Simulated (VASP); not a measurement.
# BP (R3m) in VASP: a series of runs

Runs on BP. Level: LDA. Tasks: single point.

Program: VASP 6.6.1. These are calculated values, not measurements. Logs are shortened: lines on timing, memory, paths and dates and some standing lists are left out, and cuts for length are marked.

## 1. The cell of the first run

The structure is trigonal, space group R3m (No. 160). Conventional cell: a = 3.145 Å, b = 3.145 Å, c = 7.887 Å, α = 90.00°, β = 90.00°, γ = 120.00°. Around B (site symmetry 3m) lie 4 P at 1.93 to 1.96 Å. P (site symmetry 3m) is surrounded by 4 B at 1.93 to 1.96 Å.

## 2. Single point, LDA (biaxial strain -2%)

INCAR

```
PREC = Accurate
ENCUT = 520
EDIFF = 1E-6
ISMEAR = 0
SIGMA = 0.01
LREAL = False
LASPH = True
NELM = 100
ALGO = Normal
ISIF = 2
LWAVE = False
LCHARG = False
GGA = CA
NBANDS = 11
LUSENCCL = False
```

KPOINTS

```
Automatic mesh
0
Gamma
  8 8 8
```

POSCAR

```
BP
1.0
   -1.5723367816     -0.9077890641      2.6291032895
    1.5723367816     -0.9077890641      2.6291032895
    0.0000000000      1.8155781282      2.6291032895
B P
1 1
Direct
   -0.0006918609     -0.0006918609     -0.0006918609
    0.7506918609      0.7506918609      0.7506918609
```

Potentials or basis: VASP PAW LDA potentials, release 64 (B, P).

Command:

```bash
$ cat potpaw_LDA.64/B/POTCAR potpaw_LDA.64/P/POTCAR > POTCAR
$ mpirun -np 1 vasp_std > vasp.out
```

OUTCAR:

```text
PREC = Accurate
   ENCUT = 520
   EDIFF = 1E-6
   ISMEAR = 0
   LREAL = False
   LASPH = True
   NELM = 100
   ISIF = 2
   GGA = CA

 ion  position               nearest neighbor table
   1  0.999  0.999  0.999-   2 1.93   2 1.93   2 1.93   2 1.96
   2  0.751  0.751  0.751-   1 1.93   1 1.93   1 1.93   1 1.96

  LATTYP: Found a trigonal (rhomboedric) cell.
 ALAT       =     3.1950755932
 COS(alpha) =     0.5156504862

  Lattice vectors:

 A1 = (  -1.5723367816,  -0.9077890641,   2.6291032895)
 A2 = (   1.5723367816,  -0.9077890641,   2.6291032895)
 A3 = (   0.0000000000,   1.8155781282,   2.6291032895)

Analysis of symmetry for initial positions (statically):
=====================================================================
 Subroutine PRICEL returns:
 Original cell was already a primitive cell.

 Routine SETGRP: Setting up the symmetry group for a
 trigonal (rhombohedral) supercell.

 Subroutine GETGRP returns: Found  6 space group operations
 (whereof  6 operations were pure point group operations)
 out of a pool of 12 trial point group operations.

The static configuration has the point symmetry C_3v.

Analysis of symmetry for dynamics (positions and initial velocities):
=====================================================================
 Subroutine PRICEL returns:
 Original cell was already a primitive cell.

 Routine SETGRP: Setting up the symmetry group for a
 trigonal (rhombohedral) supercell.

 Subroutine GETGRP returns: Found  6 space group operations
 (whereof  6 operations were pure point group operations)
 out of a pool of 12 trial point group operations.

The dynamic configuration has the point symmetry C_3v.

 Subroutine INISYM returns: Found  6 space group operations
 (whereof  6 operations are pure point group operations),
 and found     1 'primitive' translations

----------------------------------------------------------------------------------------

                                     Primitive cell

  volume of cell :      22.5159

  direct lattice vectors                    reciprocal lattice vectors
    -1.572336782 -0.907789064  2.629103290    -0.317998031 -0.183596249  0.126785941
     1.572336782 -0.907789064  2.629103290     0.317998031 -0.183596249  0.126785941
     0.000000000  1.815578128  2.629103290     0.000000000  0.367192497  0.126785941

  length of vectors
     3.195075593  3.195075593  3.195075593     0.388464934  0.388464934  0.388464934

  position of ions in fractional coordinates (direct lattice)
     0.999308139  0.999308139  0.999308139
     0.750691861  0.750691861  0.750691861

  ion indices of the primitive-cell ions
   primitive index   ion index
                 1           1
                 2           2

----------------------------------------------------------------------------------------

 KPOINTS: Automatic mesh

Automatic generation of k-mesh.
 Grid dimensions read from file:
 generate k-points for:    8    8    8

 Generating k-lattice:

  Cartesian coordinates                     Fractional coordinates (reciprocal lattice)
    -0.039749754 -0.022949531  0.015848243     0.125000000 -0.000000000  0.000000000
     0.039749754 -0.022949531  0.015848243    -0.000000000  0.125000000  0.000000000
     0.000000000  0.045899062  0.015848243     0.000000000  0.000000000  0.125000000

  Length of vectors
     0.048558117  0.048558117  0.048558117

  Shift w.r.t. Gamma in fractional coordinates (k-lattice)
     0.000000000  0.000000000  0.000000000

 Subroutine IBZKPT returns following result:
 ===========================================

 Found     65 irreducible k-points:

 Following reciprocal coordinates:
            Coordinates               Weight
  0.000000  0.000000  0.000000      1.000000
  0.125000  0.000000  0.000000      6.000000
  0.250000  0.000000  0.000000      6.000000
  0.375000  0.000000  0.000000      6.000000
  0.500000  0.000000  0.000000      3.000000
  0.125000  0.125000  0.000000      6.000000
[... 16 lines left out ...]
  0.250000  0.125000  0.125000      6.000000
  0.375000  0.125000  0.125000      6.000000
 [... further k-points ...]
   k-points           NKPTS =     65   k-points in BZ     NKDIM =     65   number of bands    NBANDS=     11
   number of dos      NEDOS =    301   number of ions     NIONS =      2
   total plane-waves  NPLWV =  13824
   dimension x,y,z NGX =    24 NGY =   24 NGZ =   24
   dimension x,y,z NGXF=    48 NGYF=   48 NGZF=   48
   ions per type =               1   1
   NGX,Y,Z   is equivalent  to a cutoff of  12.49, 12.49, 12.49 a.u.
   NGXF,Y,Z  is equivalent  to a cutoff of  24.98, 24.98, 24.98 a.u.
 SYSTEM =  unknown system
   PREC   = accura    normal or accurate (medium, high low for compatibility)
   ISTART =      0    job   : 0-new  1-cont  2-samecut
   ICHARG =      2    charge: 1-file 2-atom 10-const
   ISPIN  =      1    spin polarized calculation?
   LNONCOLLINEAR =      F non collinear calculations
   LSORBIT =      F    spin-orbit coupling
   LASPH  =      T    aspherical Exc in radial PAW
   ENCUT  =  520.0 eV  38.22 Ry    6.18 a.u.   5.94  5.94  5.94*2*pi/ulx,y,z
   NELM   =    100;   NELMIN=  2; NELMDL= -5     # of ELM steps
   EDIFF  = 0.1E-05   stopping-criterion for ELM
   LREAL  =      F    real-space projection
   EDIFFG = 0.1E-04   stopping-criterion for IOM
   NSW    =      0    number of steps for IOM
   IBRION =     -1    ionic relax: 0-MD 1-quasi-New 2-CG
   NFREE  =      0    steps in history (QN), initial steepest desc. (CG)
   ISIF   =      2    stress and relaxation
   ISYM   =      2    0-nonsym 1-usesym 2-fastsym
   POTIM  = 0.5000    time-step for ionic-motion
   TEBEG  =    0.0;   TEEND  =   0.0 temperature during run
   PSTRESS=    0.0 pullay stress
   NELECT =       8.0000    total number of electrons
   NUPDOWN=      -1.0000    fix difference up-down
   EMIN   =  10.00;   EMAX   =-10.00  energy-range for DOS
   EFERMI =   0.00;   METHOD = LEGACY
   ISMEAR =     0;   SIGMA  =   0.01  broadening in eV -4-tet -1-fermi 0-gaus
   EFERMI_NEDOS =   21; number of points for ismear=-14 and -15
   IALGO  =     38    algorithm
   IMIX   =      4    mixing-type and parameters
     AMIX     =   0.40;   BMIX     =  1.00
     AMIX_MAG =   1.60;   BMIX_MAG =  1.00
  volume/ion in A,a.u.               =      11.26        75.97
  Fermi-wavevector in a.u.,A,eV,Ry     =   1.159511  2.191159 18.292580  1.344467
  Thomas-Fermi vector in A             =   2.296103
   LORBIT       =      0    0 simple, 1 ext, 2 COOP (PROOUT), +10 PAW based schemes
   GGA     = CA    functional components
   LHFCALC =     F    Hartree Fock is set to
   AEXX    =    0.0000 exact exchange contribution
   IVDW    =     0    specifies the selected vdW correction
   LEPSILON=     F    determine dielectric tensor
   LRPA    =     F    only Hartree local field effects (RPA)
 non-spin polarized calculation
 Gauss-broadening in eV      SIGMA  =   0.01
  energy-cutoff  :      520.00
  volume of cell :       22.52
 maximum number of plane-waves:       618
   NGX = 11   NGY = 11   NGZ = 11

 number of electron       8.0000000 magnetization

 Free energy of the ion-electron system (eV)
  ---------------------------------------------------
  ext. energy  EPLUGINS =         0.00000000
  ---------------------------------------------------
  free energy    TOTEN  =       -14.38675404 eV

  energy without entropy =      -14.38675404  energy(sigma->0) =      -14.38675404

 E-fermi :   7.9727     XC(G=0): -11.2409

 val. band max:        7.9307503571   @ k =   0.0000   0.0000   0.0000
 cond. band min:       9.0063279259   @ k =   0.5000   0.5000   0.0000
 fundamental gap:      1.0755775688
 Fermi energy:         7.9727347144

 k-point     1 :       0.0000    0.0000    0.0000
  band No.  band energies     occupation
      1      -7.8673      2.00000
      2       7.6978      2.00000
      3       7.9308      2.00000
      4       7.9308      2.00000
      5      10.9984      0.00000
      6      11.4277      0.00000
      7      11.4277      0.00000
      8      15.8223      0.00000
      9      19.3876      0.00000
     10      20.1487      0.00000
     11      20.1487      0.00000

 k-point     2 :       0.1250    0.0000    0.0000
  band No.  band energies     occupation
      1      -7.5742      2.00000
      2       6.0519      2.00000
      3       7.2808      2.00000
      4       7.4705      2.00000
      5      11.6159      0.00000
      6      11.9232      0.00000
      7      12.0419      0.00000
      8      16.5344      0.00000
      9      19.0651      0.00000
     10      19.2104      0.00000
     11      20.2721      0.00000

 k-point     3 :       0.2500    0.0000    0.0000
  band No.  band energies     occupation
      1      -6.7120      2.00000
      2       2.9907      2.00000
      3       6.5880      2.00000
      4       6.7341      2.00000
      5      11.9154      0.00000
      6      12.5218      0.00000
      7      12.7824      0.00000
      8      17.6515      0.00000
      9      18.7075      0.00000
     10      19.0386      0.00000
     11      21.0053      0.00000
[... 267 lines left out ...]
 k-point    23 :       0.2500    0.1250    0.1250
  band No.  band energies     occupation
      1      -7.1150      2.00000
      2       4.7046      2.00000
      3       5.4708      2.00000
      4       7.4785      2.00000
      5      12.1729      0.00000
      6      12.4223      0.00000
      7      13.1421      0.00000
      8      16.5640      0.00000
      9      17.8396      0.00000
     10      20.1599      0.00000
     11      21.3639      0.00000

 k-point    24 :       0.3750    0.1250    0.1250
  band No.  band energies     occupation
      1      -6.0918      2.00000
      2       2.1871      2.00000
      3       4.5055      2.00000
      4       6.7221      2.00000
      5      12.4280      0.00000
      6      12.9598      0.00000
      7      13.5886      0.00000
      8      17.1199      0.00000
      9      18.0139      0.00000
     10      21.0188      0.00000
     11      22.5387      0.00000

 [... further k-points ...]

------------------------ aborting loop because EDIFF is reached ----------------------------------------

  FORCE on cell =-STRESS in cart. coord.  units (eV):
  Direction    XX          YY          ZZ          XY          YZ          ZX
  --------------------------------------------------------------------------------------
  -------------------------------------------------------------------------------------
  Total        0.5632511      0.5632511     -0.7434272     -0.0000000      0.0000000     -0.0000000
  in kB       40.0795836     40.0795836    -52.9004822     -0.0000000      0.0000000     -0.0000000
  external PRESSURE =       9.0862284 kB  Pullay stress =       0.0000000 kB

 VOLUME and BASIS-vectors are now :
 -----------------------------------------------------------------------------
  energy-cutoff  :      520.00
  volume of cell :       22.52
      direct lattice vectors                 reciprocal lattice vectors
    -1.572336782 -0.907789064  2.629103290    -0.317998031 -0.183596249  0.126785941
     1.572336782 -0.907789064  2.629103290     0.317998031 -0.183596249  0.126785941
     0.000000000  1.815578128  2.629103290     0.000000000  0.367192497  0.126785941

 POSITION                                       TOTAL-FORCE (eV/Angst)
 -----------------------------------------------------------------------------------
      0.00000      0.00000      7.88185         0.000000      0.000000      0.003019
      0.00000      0.00000      5.92094         0.000000      0.000000     -0.003019
 -----------------------------------------------------------------------------------
    total drift:                                0.000000      0.000000      0.000095

  FREE ENERGIE OF THE ION-ELECTRON SYSTEM (eV)
  ---------------------------------------------------
  free  energy   TOTEN  =       -14.3867540398 eV

  energy  without entropy=      -14.3867540398  energy(sigma->0) =      -14.38675404
```

Wall time 29 s (1 × NVIDIA H100 80GB with 1 thread of Intel Xeon Platinum 8481C at 2.70GHz (Sapphire Rapids), shared host); peak memory 1.1 GiB.

What came out:

```
Free energy            : -14.3868 eV
Pressure               : 0.9 GPa
Largest force          : 0.003 eV/Å
Band gap on the k mesh : 1.08 eV, indirect (least direct gap 3.07 eV)
```

Forces in eV/Å, atoms in the order of the input:
```
B    0.000  0.000  0.003
P    0.000  0.000 -0.003
```

Levels at points of the mesh, in eV from the valence-band top:
| k point | band 2 | band 3 | band 4 | band 5 | band 6 | band 7 |
| --- | --- | --- | --- | --- | --- | --- |
| (0.00, 0.00, 0.00) | -0.23 | 0.00 | 0.00 | 3.07 | 3.50 | 3.50 |
| (0.50, 0.00, 0.00) | -9.34 | -1.97 | -1.88 | 3.80 | 4.49 | 4.69 |
| (0.50, 0.50, 0.00) | -8.75 | -4.45 | -4.18 | 1.08 | 1.53 | 12.19 |
| (0.50, 0.50, 0.50) | -9.38 | -1.69 | -1.69 | 4.27 | 4.77 | 4.77 |

(Part 1 of 2 ends here.)
